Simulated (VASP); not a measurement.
# ScPt3 (Pm-3m) in VASP: a series of runs

Runs on ScPt3. Level: r2SCAN. Tasks: single point.

All numbers are computed with VASP 6.6.1; they aren't measurements. Logs are shortened: lines on timing, memory, paths and dates and some standing lists are left out, and cuts for length are marked.

**1. The cell of the first run**

Symmetry: Pm-3m, No. 221, cubic system. Conventional cell: a = 4.032 Å, b = 4.032 Å, c = 4.032 Å, α = 90.00°, β = 90.00°, γ = 90.00°. Sc (site symmetry m-3m) has 12 Pt at 2.85 Å within 3.8 Å. Pt (site symmetry 4/mmm) has 4 Sc at 2.85 Å and 8 Pt at 2.85 Å within 3.8 Å.

**2. Single point, r2SCAN**

File POSCAR:

```
ScPt3
1.0
    4.0322288500      0.0000000000      0.0000000000
    0.0000000000      4.0322288500      0.0000000000
    0.0000000000      0.0000000000      4.0322288500
Sc Pt
1 3
Direct
    0.0000000000      0.0000000000      0.0000000000
    0.0000000000      0.5000000000      0.5000000000
    0.5000000000      0.0000000000      0.5000000000
    0.5000000000      0.5000000000      0.0000000000
```

File INCAR.step1:

```
SYSTEM = ScPt3
  PREC = Accurate
  ENCUT = 520
  ISMEAR = -1
  SIGMA = 0.1
  LREAL = .FALSE.
  LASPH = .TRUE.
  NELM = 80
  NBANDS = 28
  GGA = PE
  ALGO = Normal
  EDIFF = 1E-4
  LWAVE = .TRUE.
  LCHARG = .FALSE.
```

File INCAR.step2:

```
SYSTEM = ScPt3
  PREC = Accurate
  ENCUT = 520
  EDIFF = 1E-7
  ISMEAR = -1
  SIGMA = 0.1
  LREAL = .FALSE.
  LASPH = .TRUE.
  NELM = 80
  ALGO = Normal
  ISIF = 2
  LWAVE = .FALSE.
  LCHARG = .TRUE.
  METAGGA = R2SCAN
  LMIXTAU = .TRUE.
  LELF = .TRUE.
  LVHAR = .TRUE.
  NBANDS = 28
  ISTART = 1
```

File KPOINTS:

```
Automatic mesh
0
G
  9 9 9
  0 0 0
```

Potentials or basis: VASP PAW PBE potentials, release 64 (Sc_sv, Pt).

Run with:

```console
> cat potpaw_PBE.64/Sc_sv/POTCAR potpaw_PBE.64/Pt/POTCAR > POTCAR
> cp INCAR.step1 INCAR
> mpirun -np 1 vasp_std > vasp.out
> cp INCAR.step2 INCAR
> mpirun -np 1 vasp_std > vasp.out
```

OUTCAR:

```text
SYSTEM = ScPt3
   PREC = Accurate
   ENCUT = 520
   EDIFF = 1E-7
   ISMEAR = -1
   LREAL = .FALSE.
   LASPH = .TRUE.
   NELM = 80
   ISIF = 2
   METAGGA = R2SCAN
   ISTART = 1

 ion  position               nearest neighbor table
   1  0.000  0.000  0.000-   2 2.85   3 2.85   4 2.85   2 2.85   3 2.85   2 2.85   4 2.85   2 2.85
                             3 2.85   4 2.85   3 2.85   4 2.85
   2  0.000  0.500  0.500-   1 2.85   3 2.85   4 2.85   1 2.85   4 2.85   1 2.85   3 2.85   1 2.85
                             3 2.85   4 2.85   4 2.85   3 2.85
   3  0.500  0.000  0.500-   1 2.85   2 2.85   4 2.85   1 2.85   4 2.85   2 2.85   4 2.85   4 2.85
                             1 2.85   2 2.85   1 2.85   2 2.85
   4  0.500  0.500  0.000-   1 2.85   2 2.85   3 2.85   2 2.85   3 2.85   1 2.85   3 2.85   3 2.85
                             1 2.85   2 2.85   2 2.85   1 2.85

  LATTYP: Found a simple cubic cell.
 ALAT       =     4.0322288500

  Lattice vectors:

 A1 = (   4.0322288500,   0.0000000000,   0.0000000000)
 A2 = (   0.0000000000,   4.0322288500,   0.0000000000)
 A3 = (   0.0000000000,   0.0000000000,   4.0322288500)

Analysis of symmetry for initial positions (statically):
=====================================================================
 Subroutine PRICEL returns:
 Original cell was already a primitive cell.

 Routine SETGRP: Setting up the symmetry group for a
 simple cubic supercell.

 Subroutine GETGRP returns: Found 48 space group operations
 (whereof 48 operations were pure point group operations)
 out of a pool of 48 trial point group operations.

The static configuration has the point symmetry O_h .

Analysis of symmetry for dynamics (positions and initial velocities):
=====================================================================
 Subroutine PRICEL returns:
 Original cell was already a primitive cell.

 Routine SETGRP: Setting up the symmetry group for a
 simple cubic supercell.

 Subroutine GETGRP returns: Found 48 space group operations
 (whereof 48 operations were pure point group operations)
 out of a pool of 48 trial point group operations.

The dynamic configuration has the point symmetry O_h .

 Subroutine INISYM returns: Found 48 space group operations
 (whereof 48 operations are pure point group operations),
 and found     1 'primitive' translations

----------------------------------------------------------------------------------------

                                     Primitive cell

  volume of cell :      65.5595

  direct lattice vectors                    reciprocal lattice vectors
     4.032228850  0.000000000  0.000000000     0.248001797  0.000000000  0.000000000
     0.000000000  4.032228850  0.000000000     0.000000000  0.248001797  0.000000000
     0.000000000  0.000000000  4.032228850     0.000000000  0.000000000  0.248001797

  length of vectors
     4.032228850  4.032228850  4.032228850     0.248001797  0.248001797  0.248001797

  position of ions in fractional coordinates (direct lattice)
     0.000000000  0.000000000  0.000000000
     0.000000000  0.500000000  0.500000000
     0.500000000  0.000000000  0.500000000
     0.500000000  0.500000000  0.000000000

  ion indices of the primitive-cell ions
   primitive index   ion index
                 1           1
                 2           2
                 3           3
                 4           4

----------------------------------------------------------------------------------------

 KPOINTS: Automatic mesh

Automatic generation of k-mesh.
 Grid dimensions read from file:
 generate k-points for:    9    9    9

 Generating k-lattice:

  Cartesian coordinates                     Fractional coordinates (reciprocal lattice)
     0.027555755  0.000000000  0.000000000     0.111111111  0.000000000  0.000000000
     0.000000000  0.027555755  0.000000000     0.000000000  0.111111111  0.000000000
     0.000000000  0.000000000  0.027555755     0.000000000  0.000000000  0.111111111

  Length of vectors
     0.027555755  0.027555755  0.027555755

  Shift w.r.t. Gamma in fractional coordinates (k-lattice)
     0.000000000  0.000000000  0.000000000

 Subroutine IBZKPT returns following result:
 ===========================================

 Found     35 irreducible k-points:

 Following reciprocal coordinates:
            Coordinates               Weight
  0.000000  0.000000  0.000000      1.000000
  0.111111  0.000000  0.000000      6.000000
  0.222222  0.000000  0.000000      6.000000
  0.333333  0.000000  0.000000      6.000000
  0.444444  0.000000  0.000000      6.000000
  0.111111  0.111111  0.000000     12.000000
[... 16 lines left out ...]
  0.333333  0.333333  0.111111     24.000000
  0.444444  0.333333  0.111111     48.000000
 [... further k-points ...]
   k-points           NKPTS =     35   k-points in BZ     NKDIM =     35   number of bands    NBANDS=     28
   number of dos      NEDOS =    301   number of ions     NIONS =      4
   total plane-waves  NPLWV =  27000
   dimension x,y,z NGX =    30 NGY =   30 NGZ =   30
   dimension x,y,z NGXF=    60 NGYF=   60 NGZF=   60
   ions per type =               1   3
   NGX,Y,Z   is equivalent  to a cutoff of  12.37, 12.37, 12.37 a.u.
   NGXF,Y,Z  is equivalent  to a cutoff of  24.74, 24.74, 24.74 a.u.
 SYSTEM =  ScPt3
   PREC   = accura    normal or accurate (medium, high low for compatibility)
   ISTART =      1    job   : 0-new  1-cont  2-samecut
   ICHARG =      0    charge: 1-file 2-atom 10-const
   ISPIN  =      1    spin polarized calculation?
   LNONCOLLINEAR =      F non collinear calculations
   LSORBIT =      F    spin-orbit coupling
   LASPH  =      T    aspherical Exc in radial PAW
   ENCUT  =  520.0 eV  38.22 Ry    6.18 a.u.   7.50  7.50  7.50*2*pi/ulx,y,z
   NELM   =     80;   NELMIN=  2; NELMDL=  0     # of ELM steps
   EDIFF  = 0.1E-06   stopping-criterion for ELM
   LREAL  =      F    real-space projection
   EDIFFG = 0.1E-05   stopping-criterion for IOM
   NSW    =      0    number of steps for IOM
   IBRION =     -1    ionic relax: 0-MD 1-quasi-New 2-CG
   NFREE  =      0    steps in history (QN), initial steepest desc. (CG)
   ISIF   =      2    stress and relaxation
   ISYM   =      2    0-nonsym 1-usesym 2-fastsym
   POTIM  = 0.5000    time-step for ionic-motion
   TEBEG  =    0.0;   TEEND  =   0.0 temperature during run
   PSTRESS=    0.0 pullay stress
   NELECT =      41.0000    total number of electrons
   NUPDOWN=      -1.0000    fix difference up-down
   EMIN   =  10.00;   EMAX   =-10.00  energy-range for DOS
   EFERMI =   0.00;   METHOD = LEGACY
   ISMEAR =    -1;   SIGMA  =   0.10  broadening in eV -4-tet -1-fermi 0-gaus
   EFERMI_NEDOS =   21; number of points for ismear=-14 and -15
   IALGO  =     38    algorithm
   IMIX   =      4    mixing-type and parameters
     AMIX     =   0.40;   BMIX     =  1.00
     AMIX_MAG =   1.60;   BMIX_MAG =  1.00
  volume/ion in A,a.u.               =      16.39       110.60
  Fermi-wavevector in a.u.,A,eV,Ry     =   1.399988  2.645593 26.666957  1.959966
  Thomas-Fermi vector in A             =   2.522993
   LORBIT       =      0    0 simple, 1 ext, 2 COOP (PROOUT), +10 PAW based schemes
   METAGGA = R2SCAN    functional components
   LHFCALC =     F    Hartree Fock is set to
   AEXX    =    0.0000 exact exchange contribution
   IVDW    =     0    specifies the selected vdW correction
   LEPSILON=     F    determine dielectric tensor
   LRPA    =     F    only Hartree local field effects (RPA)
 non-spin polarized calculation
  energy-cutoff  :      520.00
  volume of cell :       65.56
 maximum number of plane-waves:      1791
 NGX is ok and might be reduce to    30
   NGX = 15   NGY = 15   NGZ = 15

 number of electron      41.0000003 magnetization

 Free energy of the ion-electron system (eV)
  ---------------------------------------------------
  ext. energy  EPLUGINS =         0.00000000
  ---------------------------------------------------
  free energy    TOTEN  =      -170.34439661 eV

  energy without entropy =     -170.26020313  energy(sigma->0) =     -170.30229987

 E-fermi :   8.7908     XC(G=0): -13.6878

 val. band max:        8.7870031852   @ k =   0.3333   0.2222   0.2222
 cond. band min:       8.7992094453   @ k =   0.4444   0.4444   0.4444
 fundamental gap:      0.0122062601
 Fermi energy:         8.7908314196

 k-point     1 :       0.0000    0.0000    0.0000
  band No.  band energies     occupation
      1     -42.5784      2.00000
      2     -20.2400      2.00000
      3     -20.2400      2.00000
      4     -20.2400      2.00000
      5      -0.2177      2.00000
      6       2.7018      2.00000
[... 20 lines left out ...]
     27      13.1354      0.00000
     28      13.1354      0.00000

 k-point     2 :       0.1111    0.0000    0.0000
  band No.  band energies     occupation
      1     -42.5781      2.00000
      2     -20.2451      2.00000
      3     -20.2407      2.00000
      4     -20.2407      2.00000
      5      -0.0597      2.00000
      6       2.7953      2.00000
[... 20 lines left out ...]
     27      13.4189      0.00000
     28      13.4189      0.00000

 k-point     3 :       0.2222    0.0000    0.0000
  band No.  band energies     occupation
      1     -42.5773      2.00000
      2     -20.2581      2.00000
      3     -20.2424      2.00000
      4     -20.2424      2.00000
      5       0.3978      2.00000
      6       3.0402      2.00000
[... 20 lines left out ...]
     27      14.3788      0.00000
     28      14.3788      0.00000

 k-point     4 :       0.3333    0.0000    0.0000
  band No.  band energies     occupation
      1     -42.5765      2.00000
      2     -20.2729      2.00000
      3     -20.2444      2.00000
      4     -20.2444      2.00000
      5       1.0888      2.00000
      6       3.1958      2.00000
[... 20 lines left out ...]
     27      15.6861      0.00000
     28      15.6875      0.00000

 k-point     5 :       0.4444    0.0000    0.0000
  band No.  band energies     occupation
      1     -42.5759      2.00000
      2     -20.2824      2.00000
      3     -20.2457      2.00000
      4     -20.2457      2.00000
      5       1.7910      2.00000
      6       3.1442      2.00000
[... 20 lines left out ...]
     27      15.6231      0.00000
     28      17.0344      0.00000

 k-point     6 :       0.1111    0.1111    0.0000
  band No.  band energies     occupation
      1     -42.5778      2.00000
      2     -20.2473      2.00000
      3     -20.2439      2.00000
      4     -20.2414      2.00000
      5       0.0947      2.00000
      6       2.8873      2.00000
[... 463 lines left out ...]
      5       1.6641      2.00000
      6       3.5363      2.00000
[... 20 lines left out ...]
     27      14.1418      0.00000
     28      15.5932      0.00000

 k-point    22 :       0.4444    0.2222    0.1111
  band No.  band energies     occupation
      1     -42.5753      2.00000
      2     -20.2768      2.00000
      3     -20.2574      2.00000
      4     -20.2493      2.00000
      5       2.2934      2.00000
      6       3.3659      2.00000
[... 20 lines left out ...]
     27      14.4843      0.00000
     28      15.2992      0.00000

 k-point    23 :       0.3333    0.3333    0.1111
  band No.  band energies     occupation
      1     -42.5753      2.00000
      2     -20.2703      2.00000
      3     -20.2636      2.00000
      4     -20.2500      2.00000
      5       2.1535      2.00000
      6       3.6944      2.00000
[... 20 lines left out ...]
     27      13.8484      0.00000
     28      14.8078      0.00000

 k-point    24 :       0.4444    0.3333    0.1111
  band No.  band energies     occupation
      1     -42.5750      2.00000
      2     -20.2732      2.00000
      3     -20.2652      2.00000
      4     -20.2509      2.00000
      5       2.6835      2.00000
      6       3.4259      2.00000
[... 20 lines left out ...]
     27      13.9766      0.00000
     28      14.3283      0.00000

 [... further k-points ...]

------------------------ aborting loop because EDIFF is reached ----------------------------------------

  FORCE on cell =-STRESS in cart. coord.  units (eV):
  Direction    XX          YY          ZZ          XY          YZ          ZX
  --------------------------------------------------------------------------------------
  -------------------------------------------------------------------------------------
  Total       -2.9286412     -2.9286412     -2.9286412     -0.0000000     -0.0000000      0.0000000
  in kB      -71.5716836    -71.5716836    -71.5716836     -0.0000000     -0.0000000      0.0000000
  external PRESSURE =     -71.5716836 kB  Pullay stress =       0.0000000 kB

 VOLUME and BASIS-vectors are now :
 -----------------------------------------------------------------------------
  energy-cutoff  :      520.00
  volume of cell :       65.56
      direct lattice vectors                 reciprocal lattice vectors
     4.032228850  0.000000000  0.000000000     0.248001797  0.000000000  0.000000000
     0.000000000  4.032228850  0.000000000     0.000000000  0.248001797  0.000000000
     0.000000000  0.000000000  4.032228850     0.000000000  0.000000000  0.248001797

 POSITION                                       TOTAL-FORCE (eV/Angst)
 -----------------------------------------------------------------------------------
      0.00000      0.00000      0.00000         0.000000      0.000000      0.000000
      0.00000      2.01611      2.01611         0.000000      0.000000      0.000000
      2.01611      0.00000      2.01611         0.000000      0.000000      0.000000
      2.01611      2.01611      0.00000         0.000000      0.000000      0.000000
 -----------------------------------------------------------------------------------
    total drift:                                0.000000      0.000000     -0.000000

  FREE ENERGIE OF THE ION-ELECTRON SYSTEM (eV)
  ---------------------------------------------------
  free  energy   TOTEN  =      -170.3443966120 eV

  energy  without entropy=     -170.2602031336  energy(sigma->0) =     -170.30229987
```

Run time: 3.5 min. Hardware: 1 thread of Intel Xeon Platinum 8259CL at 2.50GHz (Skylake/Cascade Lake), shared host; peak memory 0.2 GiB.

Results:

| Property | Result |
| --- | --- |
| Free energy | -170.3444 eV |
| Pressure | -7.2 GPa |
| Band gap on the k mesh | zero (an odd number of electrons rules out a gap without spin polarisation) |

Caveat: the cell stands under tension; the PAW data sets were made with another functional, which shifts forces and pressure a little; spin-orbit coupling is left out, which moves the levels of the heavy elements.

[end of part 1 of 2]
